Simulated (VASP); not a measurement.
# NiPS3: magnetic orders, part 2 of 3

Is NiPS3 a ferromagnet or an antiferromagnet at this level? The start is a computed cell from the Materials Project.

VASP 6.6.1, plane waves and PAW; the level of theory is named at each step.

Still holding for the runs below: The magnetic state follows from one typed start and may not be the lowest.

So far, largest spin moment in the PAW sphere (μB): step 2 (magnetic order, 10 atoms, start order ferro) 1.57.

## 3. Magnetic order, 10 atoms, start order antiferro

This step: PBE, DFT+U (Ni d 6 eV), spin-polarised, from moments of both signs; plane waves and PAW (Ni, P, S) (VASP 6.6.1).

The input, INCAR:

```
SYSTEM = NiPS3
PREC = Normal
ENCUT = 350
EDIFF = 1E-06
NELM = 150
ISMEAR = -1
SIGMA = 0.02
LREAL = .FALSE.
ALGO = Normal
GGA = PE
NBANDS = 43
ISPIN = 2
MAGMOM = 2 -2 0 0 0 0 0 0 0 0
LDAU = .TRUE.
LDAUTYPE = 2
LDAUL = 2 -1 -1
LDAUU = 6 0 0
LDAUJ = 0 0 0
LDAUPRINT = 1
LASPH = .TRUE.
LMAXMIX = 4
LORBIT = 11
LWAVE = .FALSE.
LCHARG = .TRUE.
KPAR = 4
AMIX = 0.2
BMIX = 1E-04
AMIX_MAG = 0.8
BMIX_MAG = 1E-04
```

The input, POSCAR:

```
NiPS3
1.0
    2.9097750000     -5.0420210000      0.0000000000
    2.9097750000      5.0420210000      0.0000000000
   -1.9263320000      0.0000000000      6.6214300000
Ni P S
2 2 6
Direct
    0.3331320000      0.6668680000      0.0000000000
    0.6668680000      0.3331320000      0.0000000000
    0.0552140000      0.0552140000      0.1648810000
    0.9447860000      0.9447860000      0.8351190000
    0.0762910000      0.4220480000      0.2292310000
    0.5779520000      0.9237090000      0.7707690000
    0.2695210000      0.2695210000      0.7706540000
    0.7304790000      0.7304790000      0.2293460000
    0.4220480000      0.0762910000      0.2292310000
    0.9237090000      0.5779520000      0.7707690000
```

The input, KPOINTS:

```
Automatic mesh
0
Gamma
6 6 4
0 0 0
```

PAW data sets: Ni, P and S (PBE family, release 64).

Launch:

```bash
$ mpirun -np 4 vasp_std
```

What it wrote:

```text
[... set-up lines as in an earlier step ...]
 entering main loop
       N       E                     dE             d eps       ncg     rms          rms(c)
DAV:   1     0.418972351415E+03    0.41897E+03   -0.22406E+04  8084   0.108E+03
DAV:   2     0.774030309770E+01   -0.41123E+03   -0.39035E+03  8869   0.275E+02
DAV:   3    -0.411235839699E+02   -0.48864E+02   -0.47618E+02 10024   0.109E+02
DAV:   4    -0.429237092306E+02   -0.18001E+01   -0.17805E+01  9840   0.229E+01
DAV:   5    -0.429975617159E+02   -0.73852E-01   -0.73733E-01 10779   0.449E+00    0.282E+01
DAV:   6    -0.432469659395E+02   -0.24940E+00   -0.10529E+01  9786   0.611E+01    0.239E+01
DAV:   7    -0.436064212244E+02   -0.35946E+00   -0.26798E+00 10763   0.167E+01    0.175E+01
DAV:   8    -0.440592617041E+02   -0.45284E+00   -0.91958E-01 11126   0.955E+00    0.929E+00
DAV:   9    -0.442423266139E+02   -0.18306E+00   -0.92426E-01 10735   0.207E+01    0.269E+00
DAV:  10    -0.443071816822E+02   -0.64855E-01   -0.35663E-01 11560   0.641E+00    0.151E+00
DAV:  11    -0.442949827617E+02    0.12199E-01   -0.12179E-01 11069   0.591E+00    0.859E-01
DAV:  12    -0.442998561895E+02   -0.48734E-02   -0.37158E-02 10152   0.289E+00    0.511E-01
DAV:  13    -0.443015725339E+02   -0.17163E-02   -0.46472E-03 11880   0.617E-01    0.337E-01
DAV:  14    -0.443022761082E+02   -0.70357E-03   -0.16672E-03 11696   0.577E-01    0.183E-01
DAV:  15    -0.443028234990E+02   -0.54739E-03   -0.17086E-03 11799   0.636E-01    0.723E-02
DAV:  16    -0.443031653187E+02   -0.34182E-03   -0.11047E-03 11900   0.266E-01    0.703E-02
DAV:  17    -0.443031813185E+02   -0.16000E-04   -0.12796E-04  8585   0.693E-02    0.721E-02
DAV:  18    -0.443031758905E+02    0.54280E-05   -0.16780E-05  9396   0.694E-02    0.584E-02
DAV:  19    -0.443032195023E+02   -0.43612E-04   -0.10174E-04  9961   0.141E-01    0.754E-02
DAV:  20    -0.443032248425E+02   -0.53402E-05   -0.40444E-05 12932   0.102E-01    0.679E-02
DAV:  21    -0.443032227176E+02    0.21249E-05   -0.17267E-05 10377   0.522E-02    0.521E-02
DAV:  22    -0.443032237847E+02   -0.10671E-05   -0.40330E-06  8092   0.253E-02    0.366E-02
DAV:  23    -0.443032236146E+02    0.17016E-06   -0.45945E-06  7617   0.211E-02
   1 F= -.44303224E+02 E0= -.44303224E+02  d E =-.280052E-11  mag=    -0.0000
```

Run time: 52 s. Hardware: 4 MPI ranks of Intel Xeon 6975P-C (Granite Rapids), shared host; peak memory 1.6 GiB; 3.4 min of CPU time.

OUTCAR, selected parts (step 3):

```text
The static configuration has the point symmetry C_2h.

 Found     47 irreducible k-points:

   NELECT =      66.0000    total number of electrons

atom =   1  type =  1  l = 2

 onsite density matrix

spin component  1

  0.9751  0.0195  0.0000 -0.0000 -0.0000
  0.0195  0.9933  0.0000 -0.0000  0.0000
  0.0000  0.0000  0.9681 -0.0000 -0.0000
 -0.0000 -0.0000 -0.0000  0.9934 -0.0195
 -0.0000  0.0000 -0.0000 -0.0195  0.9751

spin component  2

  0.7351 -0.3326  0.0000  0.0000  0.0000
 -0.3326  0.4580 -0.0000 -0.0000  0.0000
  0.0000 -0.0000  0.9640 -0.0003  0.0002
  0.0000 -0.0000 -0.0003  0.4609  0.3311
  0.0000  0.0000  0.0002  0.3311  0.7358

 occupancies and eigenvectors

  o =  0.2362  v =  0.0000  0.0000  0.0000  0.0000  0.0000  0.5547  0.8320 -0.0000 -0.0000 -0.0000      0.0000  0.0000  0.0000  0.0000  0.0000  0.0000  0.0000  0.0000  0.0000  0.0000
  o =  0.2398  v =  0.0000  0.0000  0.0000  0.0000  0.0000  0.0000 -0.0000 -0.0005 -0.8317  0.5552      0.0000  0.0000  0.0000  0.0000  0.0000  0.0000  0.0000  0.0000  0.0000  0.0000
  o =  0.9568  v =  0.0000  0.0000  0.0000  0.0000  0.0000 -0.8320  0.5547 -0.0000 -0.0000 -0.0000      0.0000  0.0000  0.0000  0.0000  0.0000  0.0000  0.0000  0.0000  0.0000  0.0000
  o =  0.9568  v =  0.0000  0.0000  0.0000  0.0000  0.0000  0.0000 -0.0000 -0.0054 -0.5552 -0.8317      0.0000  0.0000  0.0000  0.0000  0.0000  0.0000  0.0000  0.0000  0.0000  0.0000
  o =  0.9627  v = -0.8439  0.5365  0.0000 -0.0000 -0.0000  0.0000  0.0000  0.0000  0.0000  0.0000      0.0000  0.0000  0.0000  0.0000  0.0000  0.0000  0.0000  0.0000  0.0000  0.0000
  o =  0.9627  v =  0.0000  0.0000  0.0065  0.5363  0.8440  0.0000  0.0000  0.0000  0.0000  0.0000      0.0000  0.0000  0.0000  0.0000  0.0000  0.0000  0.0000  0.0000  0.0000  0.0000
  o =  0.9640  v =  0.0000  0.0000  0.0000  0.0000  0.0000  0.0000 -0.0000 -1.0000  0.0034  0.0042      0.0000  0.0000  0.0000  0.0000  0.0000  0.0000  0.0000  0.0000  0.0000  0.0000
  o =  0.9681  v =  0.0000 -0.0000  1.0000 -0.0034 -0.0056  0.0000  0.0000  0.0000  0.0000  0.0000      0.0000  0.0000  0.0000  0.0000  0.0000  0.0000  0.0000  0.0000  0.0000  0.0000
  o =  1.0057  v = -0.5365 -0.8439 -0.0000  0.0000  0.0000  0.0000  0.0000  0.0000  0.0000  0.0000      0.0000  0.0000  0.0000  0.0000  0.0000  0.0000  0.0000  0.0000  0.0000  0.0000
  o =  1.0058  v =  0.0000  0.0000 -0.0002  0.8440 -0.5363  0.0000  0.0000  0.0000  0.0000  0.0000      0.0000  0.0000  0.0000  0.0000  0.0000  0.0000  0.0000  0.0000  0.0000  0.0000

atom =   2  type =  1  l = 2

 onsite density matrix

spin component  1

spin component  2

 occupancies and eigenvectors

  o =  0.2362  v =  0.5547  0.8320 -0.0000 -0.0000 -0.0000  0.0000  0.0000  0.0000  0.0000  0.0000      0.0000  0.0000  0.0000  0.0000  0.0000  0.0000  0.0000  0.0000  0.0000  0.0000
  o =  0.2398  v =  0.0000 -0.0000 -0.0005 -0.8317  0.5552  0.0000  0.0000  0.0000  0.0000  0.0000      0.0000  0.0000  0.0000  0.0000  0.0000  0.0000  0.0000  0.0000  0.0000  0.0000
  o =  0.9568  v = -0.8320  0.5547 -0.0000 -0.0000 -0.0000  0.0000  0.0000  0.0000  0.0000  0.0000      0.0000  0.0000  0.0000  0.0000  0.0000  0.0000  0.0000  0.0000  0.0000  0.0000
  o =  0.9568  v =  0.0000 -0.0000 -0.0054 -0.5552 -0.8317  0.0000  0.0000  0.0000  0.0000  0.0000      0.0000  0.0000  0.0000  0.0000  0.0000  0.0000  0.0000  0.0000  0.0000  0.0000
  o =  0.9627  v =  0.0000  0.0000  0.0000  0.0000  0.0000 -0.8439  0.5365  0.0000 -0.0000 -0.0000      0.0000  0.0000  0.0000  0.0000  0.0000  0.0000  0.0000  0.0000  0.0000  0.0000
  o =  0.9627  v =  0.0000  0.0000  0.0000  0.0000  0.0000  0.0000  0.0000  0.0065  0.5363  0.8440      0.0000  0.0000  0.0000  0.0000  0.0000  0.0000  0.0000  0.0000  0.0000  0.0000
  o =  0.9640  v =  0.0000 -0.0000 -1.0000  0.0034  0.0042  0.0000  0.0000  0.0000  0.0000  0.0000      0.0000  0.0000  0.0000  0.0000  0.0000  0.0000  0.0000  0.0000  0.0000  0.0000
  o =  0.9681  v =  0.0000  0.0000  0.0000  0.0000  0.0000  0.0000 -0.0000  1.0000 -0.0034 -0.0056      0.0000  0.0000  0.0000  0.0000  0.0000  0.0000  0.0000  0.0000  0.0000  0.0000
  o =  1.0057  v =  0.0000  0.0000  0.0000  0.0000  0.0000 -0.5365 -0.8439 -0.0000  0.0000  0.0000      0.0000  0.0000  0.0000  0.0000  0.0000  0.0000  0.0000  0.0000  0.0000  0.0000
  o =  1.0058  v =  0.0000  0.0000  0.0000  0.0000  0.0000  0.0000  0.0000 -0.0002  0.8440 -0.5363      0.0000  0.0000  0.0000  0.0000  0.0000  0.0000  0.0000  0.0000  0.0000  0.0000

 E-fermi :   4.5605

 spin component 1
 k-point     1 :       0.0000    0.0000    0.0000
  band No.  band energies     occupation
    ...
     29       2.7268      1.00000
     30       3.5541      1.00000
     31       3.5652      1.00000
     32       3.7776      1.00000
     33       3.8296      1.00000
     34       6.4798      0.00000
     35       6.5536      0.00000
     36       6.9585      0.00000
     37       7.4789      0.00000
     38       8.0972      0.00000
    ...

 k-point     2 :       0.1667    0.0000   -0.0000
  band No.  band energies     occupation
    ...
     29       2.8323      1.00000
     30       2.9542      1.00000
     31       3.2773      1.00000
     32       3.6738      1.00000
     33       3.8037      1.00000
     34       6.3555      0.00000
     35       6.4997      0.00000
     36       7.2770      0.00000
     37       7.7130      0.00000
     38       8.1657      0.00000
    ...

 k-point     3 :       0.3333    0.0000   -0.0000
  band No.  band energies     occupation
    ...
     29       2.7391      1.00000
     30       2.8961      1.00000
     31       3.1212      1.00000
     32       3.6871      1.00000
     33       3.7985      1.00000
     34       6.3070      0.00000
     35       6.4016      0.00000
     36       7.3469      0.00000
     37       7.5769      0.00000
     38       8.0978      0.00000
    ...

 k-point     4 :       0.5000    0.0000   -0.0000
  band No.  band energies     occupation
    ...
     29       2.7064      1.00000
     30       2.9841      1.00000
     31       3.2266      1.00000
     32       3.7242      1.00000
     33       3.8690      1.00000
     34       6.3155      0.00000
     35       6.3665      0.00000
     36       7.2279      0.00000
     37       7.2682      0.00000
     38       8.0482      0.00000
    ...

  Total        1.4705601      1.4201621      3.2427142      0.0000000      0.0000000     -0.0271311
  in kB       12.1268360     11.7112341     26.7407392      0.0000000      0.0000000     -0.2237338
  external PRESSURE =      16.8596031 kB  Pullay stress =       0.0000000 kB

 POSITION                                       TOTAL-FORCE (eV/Angst)
 -----------------------------------------------------------------------------------
      2.90977      1.68270      0.00000        -0.000000     -0.002186     -0.000000
      2.90977     -1.68270      0.00000        -0.000000      0.002186      0.000000
      0.00371      0.00000      1.09175         0.007705      0.000000     -0.204269
      3.88951      0.00000      5.52968        -0.007705      0.000000      0.204269
      1.00848      1.74331      1.51784        -0.196255     -0.339988      0.322287
      2.88474      1.74331      5.10359         0.196255     -0.339988     -0.322287
      0.08396      0.00000      5.10283        -0.390293      0.000000     -0.322811
      3.80926      0.00000      1.51860         0.390293      0.000000      0.322811
      1.00848     -1.74331      1.51784        -0.196255      0.339988      0.322287
      2.88474     -1.74331      5.10359         0.196255      0.339988     -0.322287
 -----------------------------------------------------------------------------------
    total drift:                                0.000000     -0.000000     -0.000000

  FREE ENERGIE OF THE ION-ELECTRON SYSTEM (eV)
  ---------------------------------------------------
  free  energy   TOTEN  =       -44.3032236146 eV

  energy  without entropy=      -44.3032236146  energy(sigma->0) =      -44.30322361

 total charge
# of ion       s       p       d       tot
------------------------------------------
    1        0.373   0.418   8.234   9.025
    2        0.373   0.418   8.234   9.025
    3        0.995   1.423   0.000   2.418
    4        0.995   1.423   0.000   2.418
    5        1.359   2.359   0.000   3.718
    6        1.359   2.359   0.000   3.718
    7        1.359   2.360   0.000   3.719
    8        1.359   2.360   0.000   3.719
    9        1.359   2.359   0.000   3.718
   10        1.359   2.359   0.000   3.718
--------------------------------------------------
tot         10.889  17.840  16.469  45.197

 magnetization (x)
# of ion       s       p       d       tot
------------------------------------------
    1        0.005   0.001   1.550   1.557
    2       -0.005  -0.001  -1.550  -1.557
    3        0.000   0.000   0.000   0.000
    4        0.000   0.000   0.000   0.000
    5       -0.000  -0.000   0.000  -0.000
    6       -0.000  -0.000   0.000  -0.000
    7        0.000   0.000   0.000   0.000
    8        0.000   0.000   0.000   0.000
    9        0.000   0.000   0.000   0.000
   10        0.000   0.000   0.000   0.000
--------------------------------------------------
tot          0.000   0.000   0.000   0.000

[... 8 parts as in an earlier step ...]

[... 4 further parts left out ...]
```

Numbers from this step:

* electronic cycles: 23
* free energy (TOTEN): -44.30 eV
* Fermi energy: 4.561 eV
* gap on the k-mesh: 2.139 eV
* least direct gap on the k-mesh: 2.218 eV

Spin moment in the PAW sphere by atom:

| atom | spin moment in the PAW sphere (μB) |
| --- | --- |
| Ni1 | 1.56 |
| Ni2 | -1.56 |
| P3 | 0.00 |
| P4 | 0.00 |
| S5 | 0.00 |
| S6 | 0.00 |
| S7 | 0.00 |
| S8 | 0.00 |
| S9 | 0.00 |
| S10 | 0.00 |

Force by atom:

| atom | x (eV/Å) | y (eV/Å) | z (eV/Å) | size |
| --- | --- | --- | --- | --- |
| Ni1 | 0.000 | -0.002 | 0.000 | 0.002 |
| Ni2 | 0.000 | 0.002 | 0.000 | 0.002 |
| P3 | 0.008 | 0.000 | -0.204 | 0.204 |
| P4 | -0.008 | 0.000 | 0.204 | 0.204 |
| S5 | -0.196 | -0.340 | 0.322 | 0.508 |
| S6 | 0.196 | -0.340 | -0.322 | 0.508 |
| S7 | -0.390 | 0.000 | -0.323 | 0.506 |
| S8 | 0.390 | 0.000 | 0.323 | 0.506 |
| S9 | -0.196 | 0.340 | 0.322 | 0.508 |
| S10 | 0.196 | 0.340 | -0.322 | 0.508 |

Spin density in the ac plane of the conventional cell at fractional y = 0.000, with atoms of P and S within 0.2 Å of it.

Ten even steps from '_' (-0.51 × 1e-18 e/Å³) to '@' (1.16 × 1e-18 e/Å³), each cell a mean:
```
--------------::::::------------
----::==::------::::------------
--::::****--::--------------::--
==--..++--==::------------------
====++--::==------------..------
--::++##----------------::------
::--==::------------------------
------::----------::::----------
----::--------------------------
::------------------------::--::
::------::--------------::----::
::------::--------------..::..--
----::----------------..##++__::
__----------::----==::..====____
--::::::--------------__@@__::::
------::------::::::::==__::::::
--::----::------::::------::----
----------::--::----::----------
```
Columns run along a (5.8 Å), rows up along c (6.9 Å), edges of the conventional cell, whose origin can differ from the input's. Atoms in or near the plane, at fractional coordinates: P at (0.06, 0.16), P at (0.94, 0.84), S at (0.27, 0.77), S at (0.73, 0.23).

Valence density in the ac plane of the conventional cell at fractional y = 0.000, with atoms of P and S within 0.2 Å of it. It is the smooth field of the valence electrons, not physical close to the nuclei.

Values in e/Å³, 18 rows by 16 columns, each cell a mean:
```
 0.9  0.6  0.3  0.2  0.2  0.3  0.2  0.2  0.1  0.1  0.1  0.1  0.1  0.2  0.5  0.9
 0.7  0.6  0.5  0.5  0.6  0.7  0.6  0.3  0.1  0.1  0.1  0.1  0.2  0.4  0.6  0.6
 0.5  0.9  0.8  1.0  1.0  1.1  0.9  0.4  0.1  0.1  0.1  0.1  0.3  0.5  0.2 -0.1
 0.8  1.0  1.1  0.9  0.2  0.7  0.9  0.4  0.1  0.1  0.1  0.2  0.4  0.6  0.3  0.2
 0.6  0.8  1.1  0.8  0.4  0.9  0.7  0.2  0.1  0.0  0.1  0.2  0.3  0.5  0.5  0.5
 0.3  0.5  0.8  1.1  1.1  0.9  0.4  0.1  0.0  0.0  0.1  0.1  0.2  0.3  0.3  0.3
 0.1  0.2  0.4  0.6  0.5  0.3  0.1  0.0  0.0  0.0  0.0  0.1  0.1  0.1  0.1  0.1
 0.1  0.1  0.1  0.2  0.1  0.1  0.0  0.0  0.0  0.0  0.0  0.0  0.0  0.0  0.0  0.0
 0.0  0.0  0.0  0.1  0.0  0.0  0.0  0.0  0.0  0.0  0.0  0.0  0.0  0.0  0.0  0.0
 0.0  0.0  0.0  0.0  0.0  0.0  0.0  0.0  0.0  0.0  0.0  0.1  0.1  0.1  0.1  0.0
 0.1  0.1  0.1  0.0  0.0  0.0  0.0  0.0  0.0  0.0  0.1  0.2  0.3  0.3  0.2  0.1
 0.2  0.2  0.2  0.1  0.1  0.1  0.0  0.0  0.0  0.1  0.4  0.7  0.9  0.7  0.4  0.2
 0.4  0.4  0.4  0.3  0.2  0.1  0.0  0.0  0.1  0.3  0.8  1.0  1.0  1.1  0.7  0.5
 0.6  0.4  0.6  0.5  0.2  0.1  0.1  0.1  0.2  0.6  0.9  0.3  0.3  1.1  1.0  0.8
 0.2 -0.1  0.5  0.5  0.2  0.1  0.1  0.1  0.2  0.7  1.0  0.6  0.8  1.1  1.0  0.9
 0.2  0.3  0.5  0.4  0.1  0.1  0.1  0.1  0.2  0.6  0.9  1.0  0.9  0.7  0.7  0.7
 0.9  0.7  0.5  0.2  0.1  0.1  0.1  0.1  0.2  0.3  0.5  0.5  0.4  0.3  0.5  0.7
 0.9  0.6  0.3  0.1  0.1  0.1  0.1  0.1  0.1  0.2  0.2  0.2  0.1  0.2  0.4  0.7
```
Columns run along a (5.8 Å), rows up along c (6.9 Å), edges of the conventional cell, whose origin can differ from the input's. Atoms in or near the plane, at fractional coordinates: P at (0.06, 0.16), P at (0.94, 0.84), S at (0.27, 0.77), S at (0.73, 0.23).

The largest moment at the end is 1.56 μB, and the moments of the cell sum to 0.00 μB.

(Part 2 of 3 ends here.)

[Lines on the potential files, build, host, timing and source positions are cut from VASP's logs without a mark.]

[Logs are printed without paths, hosts, clocks, repeated set-up lines and the standing remarks that a program may print on its own settings, such as how far it seeks lower states.]

[Hosts, paths, dates, database ids (printed as entryN), source tags and the programs' standing remarks are cut or masked in the printed files.]

[Runs that stopped without an error message from VASP are left out.]

[In band tables of VASP the shares of atoms and orbitals are scaled to a sum of 1 inside the atoms' spheres.]
